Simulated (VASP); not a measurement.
Here is a VASP 6.6.1 calculation.

The input INCAR:

```
SYSTEM = Ba3Na
ALGO     = Normal         ! electronic algorithm
EDIFF    = 1E-6           ! SCF threshold, eV
ENCUT    = 500            ! plane-wave cutoff, eV
GGA      = PS             ! functional
GGA_COMPAT= .FALSE.      
ISIF     = 2              ! what is computed and relaxed
ISMEAR   = 1              ! smearing method
LASPH    = .TRUE.         ! aspherical terms in the spheres
LCHARG   = .FALSE.        ! write CHGCAR
LREAL    = .FALSE.        ! projectors in reciprocal space
LWAVE    = .FALSE.        ! write WAVECAR
NBANDS   = 26             ! bands
NELM     = 120            ! most SCF steps
PREC     = Accurate       ! precision mode
SIGMA    = 0.05           ! smearing width, eV
```

Contents of KPOINTS:

```
k-points
0
G
  3 3 3
  0 0 0
```

File POSCAR:

```
Ba3Na
1.0
    6.2045644548     -0.0506153588     -0.0079467112
   -0.0506153588      6.1466213498      0.0164524874
   -0.0079467112      0.0164524874      6.3111162742
Na Ba
1 3
Direct
    0.0151600000      0.0102700000      0.0011300000
    0.9797100000      0.5249600000      0.5292400000
    0.5109800000      0.0146100000      0.5028700000
    0.4944900000      0.4865300000      0.9779900000
```

Potentials or basis: VASP PAW PBE potentials, release 64 (Na_pv, Ba_sv).

Command:

```bash
$ cat potpaw_PBE.64/Na_pv/POTCAR potpaw_PBE.64/Ba_sv/POTCAR > POTCAR
$ mpirun -np 1 vasp_std > vasp.out
```

(1) Predict the band gap on the k mesh.

(2) Estimate the pressure.

(3) Predict the largest force.

## Answers

(1) zero (an odd number of electrons rules out a gap without spin polarisation).

(2) -0.4 GPa.

(3) 0.486 eV/Å.

Caveat: the PAW data sets were made with another functional, which shifts forces and pressure a little; spin-orbit coupling is left out, which moves the levels of the heavy elements.

Timing: the PBEsol single point behind this (4 atoms in its input) took 63 s of wall time on one MPI rank of Intel Xeon Platinum 8259CL (Skylake/Cascade Lake). The host was shared, so the time is rough.
